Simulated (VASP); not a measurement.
# LaHg (Pm-3m) in VASP: notebook, part 2 of 2

VASP 6.6.1. The steps go on from the part before.

## (5) Relaxation of cell and atoms, PBEsol+D3(BJ)

This run uses another cell than the first one, of 28.85 Å³/atom.

Input file INCAR:

```
ALGO = Normal
EDIFF = 1E-7
EDIFFG = -0.001
ENCUT = 500
GGA = PS
GGA_COMPAT = F
IBRION = 2
ISIF = 3
ISMEAR = -1
IVDW = 12
LASPH = T
LCHARG = F
LMAXMIX = 6
LREAL = F
LWAVE = F
NELM = 200
NELMIN = 4
NSW = 100
PREC = Accurate
SIGMA = 0.1
```

Input file KPOINTS:

```
k-points
0
Gamma
  5 5 5
```

Input file POSCAR:

```
LaHg
1.0
    3.8640000000      0.0000000000      0.0000000000
    0.0000000000      3.8640000000      0.0000000000
    0.0000000000      0.0000000000      3.8640000000
La Hg
1 1
Direct
    0.5000000000      0.5000000000      0.5000000000
    0.0000000000      0.0000000000      0.0000000000
```

Potentials or basis: VASP PAW PBE potentials, release 64 (La, Hg).

Started as:

```sh
cat potpaw_PBE.64/La/POTCAR potpaw_PBE.64/Hg/POTCAR > POTCAR
mpirun -np 1 vasp_std > vasp.out
```

OUTCAR:

```text
EDIFF = 1E-7
   EDIFFG = -0.001
   ENCUT = 500
   GGA = PS
   IBRION = 2
   ISIF = 3
   ISMEAR = -1
   IVDW = 12
   LASPH = T
   LREAL = F
   NELM = 200
   NELMIN = 4
   NSW = 100
   PREC = Accurate
 IVDW          = 12

 ion  position               nearest neighbor table
   1  0.500  0.500  0.500-   2 3.35   2 3.35   2 3.35   2 3.35   2 3.35   2 3.35   2 3.35   2 3.35

   2  0.000  0.000  0.000-   1 3.35   1 3.35   1 3.35   1 3.35   1 3.35   1 3.35   1 3.35   1 3.35

  LATTYP: Found a simple cubic cell.
 ALAT       =     3.8640000000

  Lattice vectors:

 A1 = (   3.8640000000,   0.0000000000,   0.0000000000)
 A2 = (   0.0000000000,   3.8640000000,   0.0000000000)
 A3 = (   0.0000000000,   0.0000000000,   3.8640000000)

Analysis of symmetry for initial positions (statically):
=====================================================================
[... 160 lines left out ...]

 Edisp (eV)   -0.96950

 E8    (eV) :    -0.7152
[... 71 lines left out ...]
--------------------------------------- Ionic step        3  -------------------------------------------

 number of electron      23.0000001 magnetization

 Free energy of the ion-electron system (eV)
  ---------------------------------------------------
  ext. energy  EPLUGINS =         0.00000000
  ---------------------------------------------------
  free energy    TOTEN  =        -7.03924013 eV

  energy without entropy =       -6.98712370  energy(sigma->0) =       -7.01318192

 E-fermi :   7.1174     XC(G=0): -10.8096

 val. band max:        7.1099603585   @ k =   0.0000   0.0000   0.0000
 cond. band min:       7.3706406258   @ k =   0.2000   0.2000   0.2000
 fundamental gap:      0.2606802672
 Fermi energy:         7.1174010580

 k-point     1 :       0.0000    0.0000    0.0000
  band No.  band energies     occupation
      1     -25.7478      2.00000
      2      -9.1409      2.00000
      3      -9.1409      2.00000
      4      -9.1409      2.00000
      5      -0.6206      2.00000
      6      -0.6206      2.00000
      7      -0.1073      2.00000
      8      -0.0999      2.00000
      9      -0.0999      2.00000
     10      -0.0999      2.00000
     11       7.1100      1.03719
     12       7.1100      1.03719
     13       8.8685      0.00000
     14       8.8685      0.00000
[... 194 lines left out ...]
  FREE ENERGIE OF THE ION-ELECTRON SYSTEM (eV)
  ---------------------------------------------------
  free  energy   TOTEN  =        -8.0884844221 eV

  energy  without entropy=       -8.0363679881  energy(sigma->0) =       -8.06242621

 reached required accuracy - stopping structural energy minimisation
```

OSZICAR:

```text
N       E                     dE             d eps       ncg     rms          rms(c)
DAV:   1     0.205278552246E+03    0.20528E+03   -0.94335E+03   300   0.216E+03
DAV:   2     0.296961035466E+02   -0.17558E+03   -0.17285E+03   410   0.311E+02
DAV:   3    -0.548947353649E+01   -0.35186E+02   -0.33976E+02   498   0.136E+02
[... 39 lines left out ...]
DAV:   7    -0.703922393490E+01   -0.49149E-04   -0.18845E-04   492   0.979E-02    0.154E-02
DAV:   8    -0.703923516013E+01   -0.11225E-04   -0.52437E-05   485   0.459E-02    0.632E-03
DAV:   9    -0.703923882384E+01   -0.36637E-05   -0.27428E-05   435   0.326E-02    0.277E-03
DAV:  10    -0.703924016913E+01   -0.13453E-05   -0.31847E-06   553   0.148E-02    0.191E-03
DAV:  11    -0.703924013233E+01    0.36797E-07   -0.55032E-07   410   0.512E-03
   3 F= -.80884844E+01 E0= -.80624262E+01  d E =-.596822E-01
```

Run time: 52 s. Hardware: 1 thread of Intel Xeon 8259CL, shared host; peak memory 0.18 GiB.

What came out:

* Free energy: -8.0885 eV
* Relaxed volume: 26.76 Å³/atom
* Relaxed cell: a = 3.768 Å, b = 3.768 Å, c = 3.768 Å, α = 90.00°, β = 90.00°, γ = 90.00°
* Space group after relaxing (to 0.1 Å): Pm-3m (No. 221)
* Energy gained by relaxing: 29.8 meV/atom
* Ionic steps: 3
* Pressure after relaxing: 0.0 GPa
* Band gap on the k mesh: zero (an odd number of electrons rules out a gap without spin polarisation)
* Dispersion energy per atom: -0.525 eV

Step by step:
| step | energy change (eV) | largest force (eV/Å) | pressure (GPa) | volume (Å³) |
| --- | --- | --- | --- | --- |
| 1 | 0.0000 | 0.0000 | -4.25 | 57.69 |
| 2 | -0.0432 | 0.0000 | 2.77 | 51.53 |
| 3 | -0.0597 | 0.0000 | 0.00 | 53.51 |

Final structure:
```
CELL_PARAMETERS angstrom
3.76833 0.00000 0.00000
0.00000 3.76833 0.00000
0.00000 0.00000 3.76833
ATOMIC_POSITIONS crystal
La 0.50000 0.50000 0.50000
Hg 0.00000 0.00000 0.00000
```

Caveat: the PAW data sets were made with another functional, which shifts forces and pressure a little; spin-orbit coupling is left out, which moves the levels of the heavy elements.

## (6) Relaxation of cell and atoms, LDA

This run uses another cell than the first one, of 28.85 Å³/atom.

Input file INCAR:

```
SYSTEM = LaHg
PREC = Accurate
ENCUT = 500
EDIFF = 1E-7
ISMEAR = -1
SIGMA = 0.1
LREAL = .FALSE.
LASPH = .TRUE.
NELM = 200
ALGO = Normal
ISIF = 3
LWAVE = .FALSE.
LCHARG = .FALSE.
GGA = CA
IBRION = 2
NSW = 100
EDIFFG = -0.001
GGA_COMPAT = .FALSE.
NELMIN = 4
LMAXMIX = 6
```

Input file KPOINTS:

```
Automatic mesh
0
G
  5 5 5
  0 0 0
```

POSCAR is that of step 5.

Potentials or basis: VASP PAW LDA potentials, release 64 (La, Hg).

Started as:

```sh
cat potpaw_LDA.64/La/POTCAR potpaw_LDA.64/Hg/POTCAR > POTCAR
mpirun -np 1 vasp_std > vasp.out
```

It took 28 s on 1 thread of Intel Xeon 8259CL, shared host; peak memory 0.16 GiB.

The run converged. Its results:

```yaml
Free_energy: -7.7323 eV
Relaxed_volume: 27.28 Å³/atom
Relaxed_cell: a = 3.793 Å, b = 3.793 Å, c = 3.793 Å, α = 90.00°, β = 90.00°, γ = 90.00°
Space_group_after_relaxing_to_0.1_Å: Pm-3m (No. 221)
Energy_gained_by_relaxing: 16.4 meV/atom
Ionic_steps: 3
Pressure_after_relaxing: 0.0 GPa
Band_gap_on_the_k_mesh: zero (an odd number of electrons rules out a gap without spin polarisation)
```

Step by step:
```
step  energy change (eV)  largest force (eV/Å)  pressure (GPa)  volume (Å³)
   1              0.0000                0.0000           -3.19        57.69
   2             -0.0237                0.0000            1.97        53.03
   3             -0.0329                0.0000            0.00        54.56
```

Final structure:
```
CELL_PARAMETERS angstrom
3.79275 0.00000 0.00000
0.00000 3.79275 0.00000
0.00000 0.00000 3.79275
ATOMIC_POSITIONS crystal
La 0.50000 0.50000 0.50000
Hg 0.00000 0.00000 0.00000
```

Levels at points of the mesh, in eV from the Fermi level:
| k point | band 9 | band 10 | band 11 | band 12 | band 13 | band 14 |
| --- | --- | --- | --- | --- | --- | --- |
| (0.00, 0.00, 0.00) | -7.22 | -7.16 | 0.00 | 0.00 | 1.50 | 1.50 |

Caveat: spin-orbit coupling is left out, which moves the levels of the heavy elements. Zero-point motion and thermal expansion aren't in these numbers.

## (7) Relaxation of cell and atoms, BLYP+D3(BJ)

This run uses another cell than the first one, of 28.85 Å³/atom.

Input file INCAR:

```
SYSTEM = LaHg
  PREC = Accurate
  ENCUT = 500
  EDIFF = 1E-7
  ISMEAR = -1
  SIGMA = 0.1
  LREAL = .FALSE.
  LASPH = .TRUE.
  NELM = 200
  ALGO = Normal
  ISIF = 3
  LWAVE = .FALSE.
  LCHARG = .FALSE.
  GGA = B5
  ALDAX = 1.0
  AGGAX = 1.0
  AGGAC = 1.0
  ALDAC = 0.0
  IVDW = 12
  VDW_S6 = 1.0
  VDW_S8 = 2.6996
  VDW_A1 = 0.4298
  VDW_A2 = 4.2359
  IBRION = 2
  NSW = 100
  EDIFFG = -0.001
  GGA_COMPAT = .FALSE.
  NELMIN = 4
  LMAXMIX = 6
```

Input file KPOINTS:

```
regular mesh
0
G
  5 5 5
  0 0 0
```

POSCAR is that of step 6.

Potentials or basis: VASP PAW PBE potentials, release 64 (La, Hg).

Started as:

```sh
cat potpaw_PBE.64/La/POTCAR potpaw_PBE.64/Hg/POTCAR > POTCAR
mpirun -np 1 vasp_std > vasp.out
```

Wall time 98 s (1 thread of Intel Xeon 8259CL, shared host); peak memory 0.18 GiB.

The run converged. Its results:

| Property | Result |
| --- | --- |
| Free energy | -6.7928 eV |
| Relaxed volume | 28.69 Å³/atom |
| Relaxed cell | a = 3.857 Å, b = 3.857 Å, c = 3.857 Å, α = 90.00°, β = 90.00°, γ = 90.00° |
| Space group after relaxing (to 0.1 Å) | Pm-3m (No. 221) |
| Energy gained by relaxing | 0.2 meV/atom |
| Ionic steps | 3 |
| Pressure after relaxing | 0.0 GPa |
| Band gap on the k mesh | zero (an odd number of electrons rules out a gap without spin polarisation) |
| Dispersion energy per atom | -1.084 eV |

Step by step:
| step | energy change (eV) | largest force (eV/Å) | pressure (GPa) | volume (Å³) |
| --- | --- | --- | --- | --- |
| 1 | 0.0000 | 0.0000 | -0.31 | 57.69 |
| 2 | -0.0002 | 0.0000 | 0.14 | 57.22 |
| 3 | -0.0003 | 0.0000 | 0.00 | 57.37 |

Final structure:
```
La Hg
1.0
     3.85683    0.00000    0.00000
     0.00000    3.85683    0.00000
     0.00000    0.00000    3.85683
La Hg
1 1
Direct
  0.50000 0.50000 0.50000
  0.00000 0.00000 0.00000
```

Levels at points of the mesh, in eV from the Fermi level:
```tsv
k point	band 7	band 8	band 9	band 10	band 11	band 12	band 13	band 14	band 15
(0.00, 0.00, 0.00)	-7.25	-7.25	-7.25	-7.01	0.02	0.02	1.28	1.28	1.28
```

Caveat: the dispersion term is far too large for a dense solid, which distorts pressure and volume; the PAW data sets were made with another functional, which shifts forces and pressure a little; spin-orbit coupling is left out, which moves the levels of the heavy elements.

## (8) The runs side by side

```csv
task,level,potentials or basis,cell,gap on the mesh (eV),pressure (GPa),relaxed volume (Å³/atom)
single point,PBEsol+D3(BJ),"VASP PAW PBE potentials, release 64 (La, Hg)","a = 3.768 Å, 2 atoms",none,0.0,-
single point,LDA,"VASP PAW LDA potentials, release 64 (La, Hg)","a = 3.789 Å, 2 atoms",none,0.2,-
single point,BLYP+D3(BJ),"VASP PAW PBE potentials, release 64 (La, Hg)","a = 3.854 Å, 2 atoms",none,0.1,-
relaxation of cell and atoms,PBEsol+D3(BJ),"VASP PAW PBE potentials, release 64 (La, Hg)","relaxed from a = 3.864 Å, 2 atoms",none,0.0,26.76
relaxation of cell and atoms,LDA,"VASP PAW LDA potentials, release 64 (La, Hg)","relaxed from a = 3.864 Å, 2 atoms",none,0.0,27.28
relaxation of cell and atoms,BLYP+D3(BJ),"VASP PAW PBE potentials, release 64 (La, Hg)","relaxed from a = 3.864 Å, 2 atoms",none,0.0,28.69
```

Alike in all rows: no spin polarisation; k mesh 5 × 5 × 5; cutoff (eV) 500; smearing fermi-dirac 0.1 eV.

Caveats: spin-orbit coupling is left out, which moves the levels of the heavy elements; the PAW data sets were made with another functional, which shifts forces and pressure a little (at least some runs); the dispersion term is far too large for a dense solid, which distorts pressure and volume (at least some runs).

Absolute energies hang on the potentials; compare differences alone.

The gap in the log of VASP goes by the Fermi energy; the results here count the filled bands.